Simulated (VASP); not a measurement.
# InW2 (I4/mcm) in VASP: single point with r2SCAN

Aim: the single point of InW2 with r2SCAN.

All numbers are computed with VASP 6.6.1; they aren't measurements. Logs are shortened: lines on timing, memory, paths and dates and some standing lists are left out, and cuts for length are marked.

## (1) The cell of the first run

Symmetry: I4/mcm, No. 140, tetragonal system. Conventional cell: a = 6.477 Å, b = 6.477 Å, c = 5.212 Å, α = 90.00°, β = 90.00°, γ = 90.00°. Within 3.4 Å of In (site symmetry 422) lie 2 In at 2.61 Å and 8 W at 2.85 Å. Within 3.2 Å of W (site symmetry m2m) lie 5 W at 2.38 to 3.10 Å and 4 In at 2.85 Å.

## (2) Single point, r2SCAN

The input, POSCAR:

```
InW2
1.0
   -3.2386498584      3.2386498584      2.6060123895
    3.2386498584     -3.2386498584      2.6060123895
    3.2386498584      3.2386498584     -2.6060123895
In W
2 4
Direct
    0.2500000000      0.2500000000      0.0000000000
    0.7500000000      0.7500000000      0.0000000000
    0.6301244380      0.1301244380      0.7602488759
    0.1301244380      0.3698755620      0.5000000000
    0.3698755620      0.8698755620      0.2397511241
    0.8698755620      0.6301244380      0.5000000000
```

The input, INCAR.step1:

```
PREC     = Accurate       # precision mode
ENCUT    = 520            # plane-wave cutoff, eV
ISMEAR   = 0              # smearing method
SIGMA    = 0.1            # smearing width, eV
LREAL    = F              # projectors in reciprocal space
LASPH    = T              # aspherical terms in the spheres
NELM     = 100            # most SCF steps
NBANDS   = 50             # bands
GGA      = PE             # functional
ALGO     = Normal         # electronic algorithm
EDIFF    = 1E-4           # SCF threshold, eV
LWAVE    = T              # write WAVECAR
LCHARG   = F              # write CHGCAR
```

The input, INCAR.step2:

```
PREC     = Accurate       # precision mode
ENCUT    = 520            # plane-wave cutoff, eV
EDIFF    = 1E-6           # SCF threshold, eV
ISMEAR   = 0              # smearing method
SIGMA    = 0.1            # smearing width, eV
LREAL    = F              # projectors in reciprocal space
LASPH    = T              # aspherical terms in the spheres
NELM     = 100            # most SCF steps
ALGO     = Normal         # electronic algorithm
ISIF     = 2              # what is computed and relaxed
LWAVE    = F              # write WAVECAR
LCHARG   = F              # write CHGCAR
METAGGA  = R2SCAN         # meta-GGA
LMIXTAU  = T            
NBANDS   = 50             # bands
ISTART   = 1
```

The input, KPOINTS:

```
regular mesh
0
Gamma
  10 10 10
```

Potentials or basis: VASP PAW PBE potentials, release 64 (In_d, W_sv).

Started as:

```console
cat potpaw_PBE.64/In_d/POTCAR potpaw_PBE.64/W_sv/POTCAR > POTCAR
cp INCAR.step1 INCAR
mpirun -np 1 vasp_std > vasp.out
cp INCAR.step2 INCAR
mpirun -np 1 vasp_std > vasp.out
```

OUTCAR:

```text
PREC = Accurate
   ENCUT = 520
   EDIFF = 1E-6
   ISMEAR = 0
   LREAL = F
   LASPH = T
   NELM = 100
   ISIF = 2
   METAGGA = R2SCAN
   ISTART = 1

 ion  position               nearest neighbor table
   1  0.250  0.250  0.000-   2 2.61   2 2.61   4 2.85   4 2.85   6 2.85   6 2.85   3 2.85   5 2.85
                             3 2.85   5 2.85
   2  0.750  0.750  0.000-   1 2.61   1 2.61   6 2.85   6 2.85   4 2.85   4 2.85   5 2.85   3 2.85
                             5 2.85   3 2.85
   3  0.630  0.130  0.760-   5 2.38   2 2.85   1 2.85   2 2.85   1 2.85   6 3.10   4 3.10   4 3.10
                             6 3.10   5 3.41   5 3.41
   4  0.130  0.370  0.500-   6 2.38   1 2.85   2 2.85   1 2.85   2 2.85   5 3.10   3 3.10   3 3.10
                             5 3.10   6 3.41   6 3.41
   5  0.370  0.870  0.240-   3 2.38   1 2.85   2 2.85   1 2.85   2 2.85   4 3.10   6 3.10   6 3.10
                             4 3.10   3 3.41   3 3.41
   6  0.870  0.630  0.500-   4 2.38   2 2.85   1 2.85   2 2.85   1 2.85   3 3.10   5 3.10   3 3.10
                             5 3.10   4 3.41   4 3.41

  LATTYP: Found a body centered tetragonal cell.
 ALAT       =     6.4772997168
 C/A-ratio  =     0.8046601218

  Lattice vectors:

 A1 = (  -3.2386498584,   3.2386498584,   2.6060123895)
 A2 = (   3.2386498584,  -3.2386498584,   2.6060123895)
 A3 = (   3.2386498584,   3.2386498584,  -2.6060123895)

Analysis of symmetry for initial positions (statically):
=====================================================================
 Subroutine PRICEL returns:
 Original cell was already a primitive cell.

 Routine SETGRP: Setting up the symmetry group for a
 body centered tetragonal supercell.

 Subroutine GETGRP returns: Found 16 space group operations
 (whereof  8 operations were pure point group operations)
 out of a pool of 16 trial point group operations.

The static configuration has the point symmetry C_4h.
 The point group associated with its full space group is D_4h.

Analysis of symmetry for dynamics (positions and initial velocities):
=====================================================================
 Subroutine PRICEL returns:
 Original cell was already a primitive cell.

 Routine SETGRP: Setting up the symmetry group for a
 body centered tetragonal supercell.

 Subroutine GETGRP returns: Found 16 space group operations
 (whereof  8 operations were pure point group operations)
 out of a pool of 16 trial point group operations.

The dynamic configuration has the point symmetry C_4h.
 The point group associated with its full space group is D_4h.

[... 105 lines left out ...]
   NELM   =    100;   NELMIN=  2; NELMDL=  0     # of ELM steps
   EDIFF  = 0.1E-05   stopping-criterion for ELM
   LREAL  =      F    real-space projection
   EDIFFG = 0.1E-04   stopping-criterion for IOM
   NSW    =      0    number of steps for IOM
   IBRION =     -1    ionic relax: 0-MD 1-quasi-New 2-CG
   NFREE  =      0    steps in history (QN), initial steepest desc. (CG)
   ISIF   =      2    stress and relaxation
   ISYM   =      2    0-nonsym 1-usesym 2-fastsym
   POTIM  = 0.5000    time-step for ionic-motion
   TEBEG  =    0.0;   TEEND  =   0.0 temperature during run
   PSTRESS=    0.0 pullay stress
   NELECT =      82.0000    total number of electrons
   NUPDOWN=      -1.0000    fix difference up-down
   EMIN   =  10.00;   EMAX   =-10.00  energy-range for DOS
   EFERMI =   0.00;   METHOD = LEGACY
   ISMEAR =     0;   SIGMA  =   0.10  broadening in eV -4-tet -1-fermi 0-gaus
   EFERMI_NEDOS =   21; number of points for ismear=-14 and -15
   IALGO  =     38    algorithm
   IMIX   =      4    mixing-type and parameters
     AMIX     =   0.40;   BMIX     =  1.00
     AMIX_MAG =   1.60;   BMIX_MAG =  1.00
  volume/ion in A,a.u.               =      18.22       122.97
  Fermi-wavevector in a.u.,A,eV,Ry     =   1.487389  2.810758 30.100532  2.212327
  Thomas-Fermi vector in A             =   2.600556
   LORBIT       =      0    0 simple, 1 ext, 2 COOP (PROOUT), +10 PAW based schemes
   METAGGA = R2SCAN    functional components
   LHFCALC =     F    Hartree Fock is set to
   AEXX    =    0.0000 exact exchange contribution
   IVDW    =     0    specifies the selected vdW correction
   LEPSILON=     F    determine dielectric tensor
   LRPA    =     F    only Hartree local field effects (RPA)
 non-spin polarized calculation
 Gauss-broadening in eV      SIGMA  =   0.10
  energy-cutoff  :      520.00
  volume of cell :      109.34
 maximum number of plane-waves:      2986
   NGX = 19   NGY = 19   NGZ = 19

 number of electron      81.9999992 magnetization

 Free energy of the ion-electron system (eV)
  ---------------------------------------------------
  ext. energy  EPLUGINS =         0.00000000
  ---------------------------------------------------
  free energy    TOTEN  =      -244.87509446 eV

  energy without entropy =     -244.85334414  energy(sigma->0) =     -244.86421930

 E-fermi :  10.1947     XC(G=0): -13.6980

 val. band max:       10.1891922950   @ k =  -0.3000   0.5000   0.1000
 cond. band min:      10.1948794469   @ k =   0.3000   0.2000  -0.0000
 fundamental gap:      0.0056871519
 Fermi energy:        10.1947300203

 k-point     1 :       0.0000    0.0000    0.0000
  band No.  band energies     occupation
      1     -65.9033      2.00000
      2     -65.8746      2.00000
      3     -65.7280      2.00000
      4     -65.7280      2.00000
      5     -30.0818      2.00000
      6     -30.0289      2.00000
[... 1261 lines left out ...]
     49      13.3610      0.00000
     50      13.5197      0.00000

 [... further k-points ...]
[... 5 lines left out ...]
  --------------------------------------------------------------------------------------
  -------------------------------------------------------------------------------------
  Total        0.6129475      0.6129475      0.4370145      0.0000000     -0.0000000      0.0000000
  in kB        8.9819241      8.9819241      6.4038621      0.0000000     -0.0000000      0.0000000
  external PRESSURE =       8.1225701 kB  Pullay stress =       0.0000000 kB

 VOLUME and BASIS-vectors are now :
 -----------------------------------------------------------------------------
  energy-cutoff  :      520.00
  volume of cell :      109.34
      direct lattice vectors                 reciprocal lattice vectors
    -3.238649858  3.238649858  2.606012390     0.000000000  0.154385322  0.191864015
     3.238649858 -3.238649858  2.606012390     0.154385322  0.000000000  0.191864015
     3.238649858  3.238649858 -2.606012390     0.154385322  0.154385322  0.000000000

 POSITION                                       TOTAL-FORCE (eV/Angst)
 -----------------------------------------------------------------------------------
      0.00000      0.00000      1.30301        -0.000000      0.000000     -0.000000
      0.00000      0.00000      3.90902        -0.000000      0.000000     -0.000000
      0.84285      4.08150      0.00000         0.059189      0.059189      0.000000
      2.39579      0.84285      0.00000        -0.059189      0.059189      0.000000
      2.39579     -0.84285      2.60601        -0.059189     -0.059189     -0.000000
      0.84285      2.39579      2.60601         0.059189     -0.059189      0.000000
 -----------------------------------------------------------------------------------
    total drift:                               -0.000000     -0.000000      0.000000

  FREE ENERGIE OF THE ION-ELECTRON SYSTEM (eV)
  ---------------------------------------------------
  free  energy   TOTEN  =      -244.8750944562 eV

  energy  without entropy=     -244.8533441352  energy(sigma->0) =     -244.86421930
```

OSZICAR.step1:

```text
N       E                     dE             d eps       ncg     rms          rms(c)
DAV:   1     0.111153681153E+04    0.11115E+04   -0.44482E+04 10288   0.219E+03
DAV:   2     0.543960477824E+02   -0.10571E+04   -0.10325E+04 10280   0.648E+02
DAV:   3    -0.467870096853E+02   -0.10118E+03   -0.94983E+02 11228   0.197E+02
DAV:   4    -0.539760422543E+02   -0.71890E+01   -0.68487E+01 14080   0.447E+01
DAV:   5    -0.541985383220E+02   -0.22250E+00   -0.22055E+00 14136   0.774E+00    0.340E+01
DAV:   6    -0.517055521950E+02    0.24930E+01   -0.46285E+00 12016   0.132E+01    0.123E+01
DAV:   7    -0.512422546064E+02    0.46330E+00   -0.18813E+00 12080   0.834E+00    0.169E+00
DAV:   8    -0.512301785877E+02    0.12076E-01   -0.13776E-01 13318   0.256E+00    0.665E-01
DAV:   9    -0.512295386087E+02    0.63998E-03   -0.14006E-02 14520   0.698E-01    0.373E-01
DAV:  10    -0.512296316299E+02   -0.93021E-04   -0.15581E-03 12004   0.283E-01    0.146E-01
DAV:  11    -0.512295600386E+02    0.71591E-04   -0.32350E-04  9472   0.131E-01
   1 F= -.51229560E+02 E0= -.51217801E+02  d E =-.235188E-01
```

Wall time 40 min (1 thread of Oxide Virtual Turin-like, shared host); peak memory 0.53 GiB.

What came out:

```
Free energy            : -244.8751 eV
Pressure               : 0.8 GPa
Largest force          : 0.084 eV/Å
Band gap on the k mesh : zero (bands 41 and 42 overlap by 1.20 eV)
```

Forces on the atoms (eV/Å):
```
In   0.000  0.000  0.000
In   0.000  0.000  0.000
W    0.059  0.059  0.000
W   -0.059  0.059  0.000
W   -0.059 -0.059  0.000
W    0.059 -0.059  0.000
```

Levels at points of the mesh, in eV from the Fermi level:
| k point | band 37 | band 38 | band 39 | band 40 | band 41 | band 42 | band 43 | band 44 | band 45 | band 46 |
| --- | --- | --- | --- | --- | --- | --- | --- | --- | --- | --- |
| (0.00, 0.00, 0.00) | -2.74 | -2.74 | -1.32 | -1.23 | 0.41 | 0.41 | 1.22 | 1.24 | 1.24 | 1.71 |
| (0.50, 0.00, 0.00) | -1.42 | -1.42 | -1.19 | -1.19 | -0.07 | -0.07 | 0.93 | 0.93 | 1.87 | 1.87 |
| (0.50, 0.50, 0.00) | -2.02 | -1.84 | -1.54 | -0.80 | -0.09 | 0.40 | 1.08 | 1.45 | 1.85 | 2.45 |
| (0.50, 0.50, 0.50) | -2.05 | -1.71 | -1.33 | -1.33 | -0.69 | -0.03 | -0.03 | 1.02 | 1.26 | 2.30 |

Caveat: the PAW data sets were made with another functional, which shifts forces and pressure a little; spin-orbit coupling is left out, which moves the levels of the heavy elements.
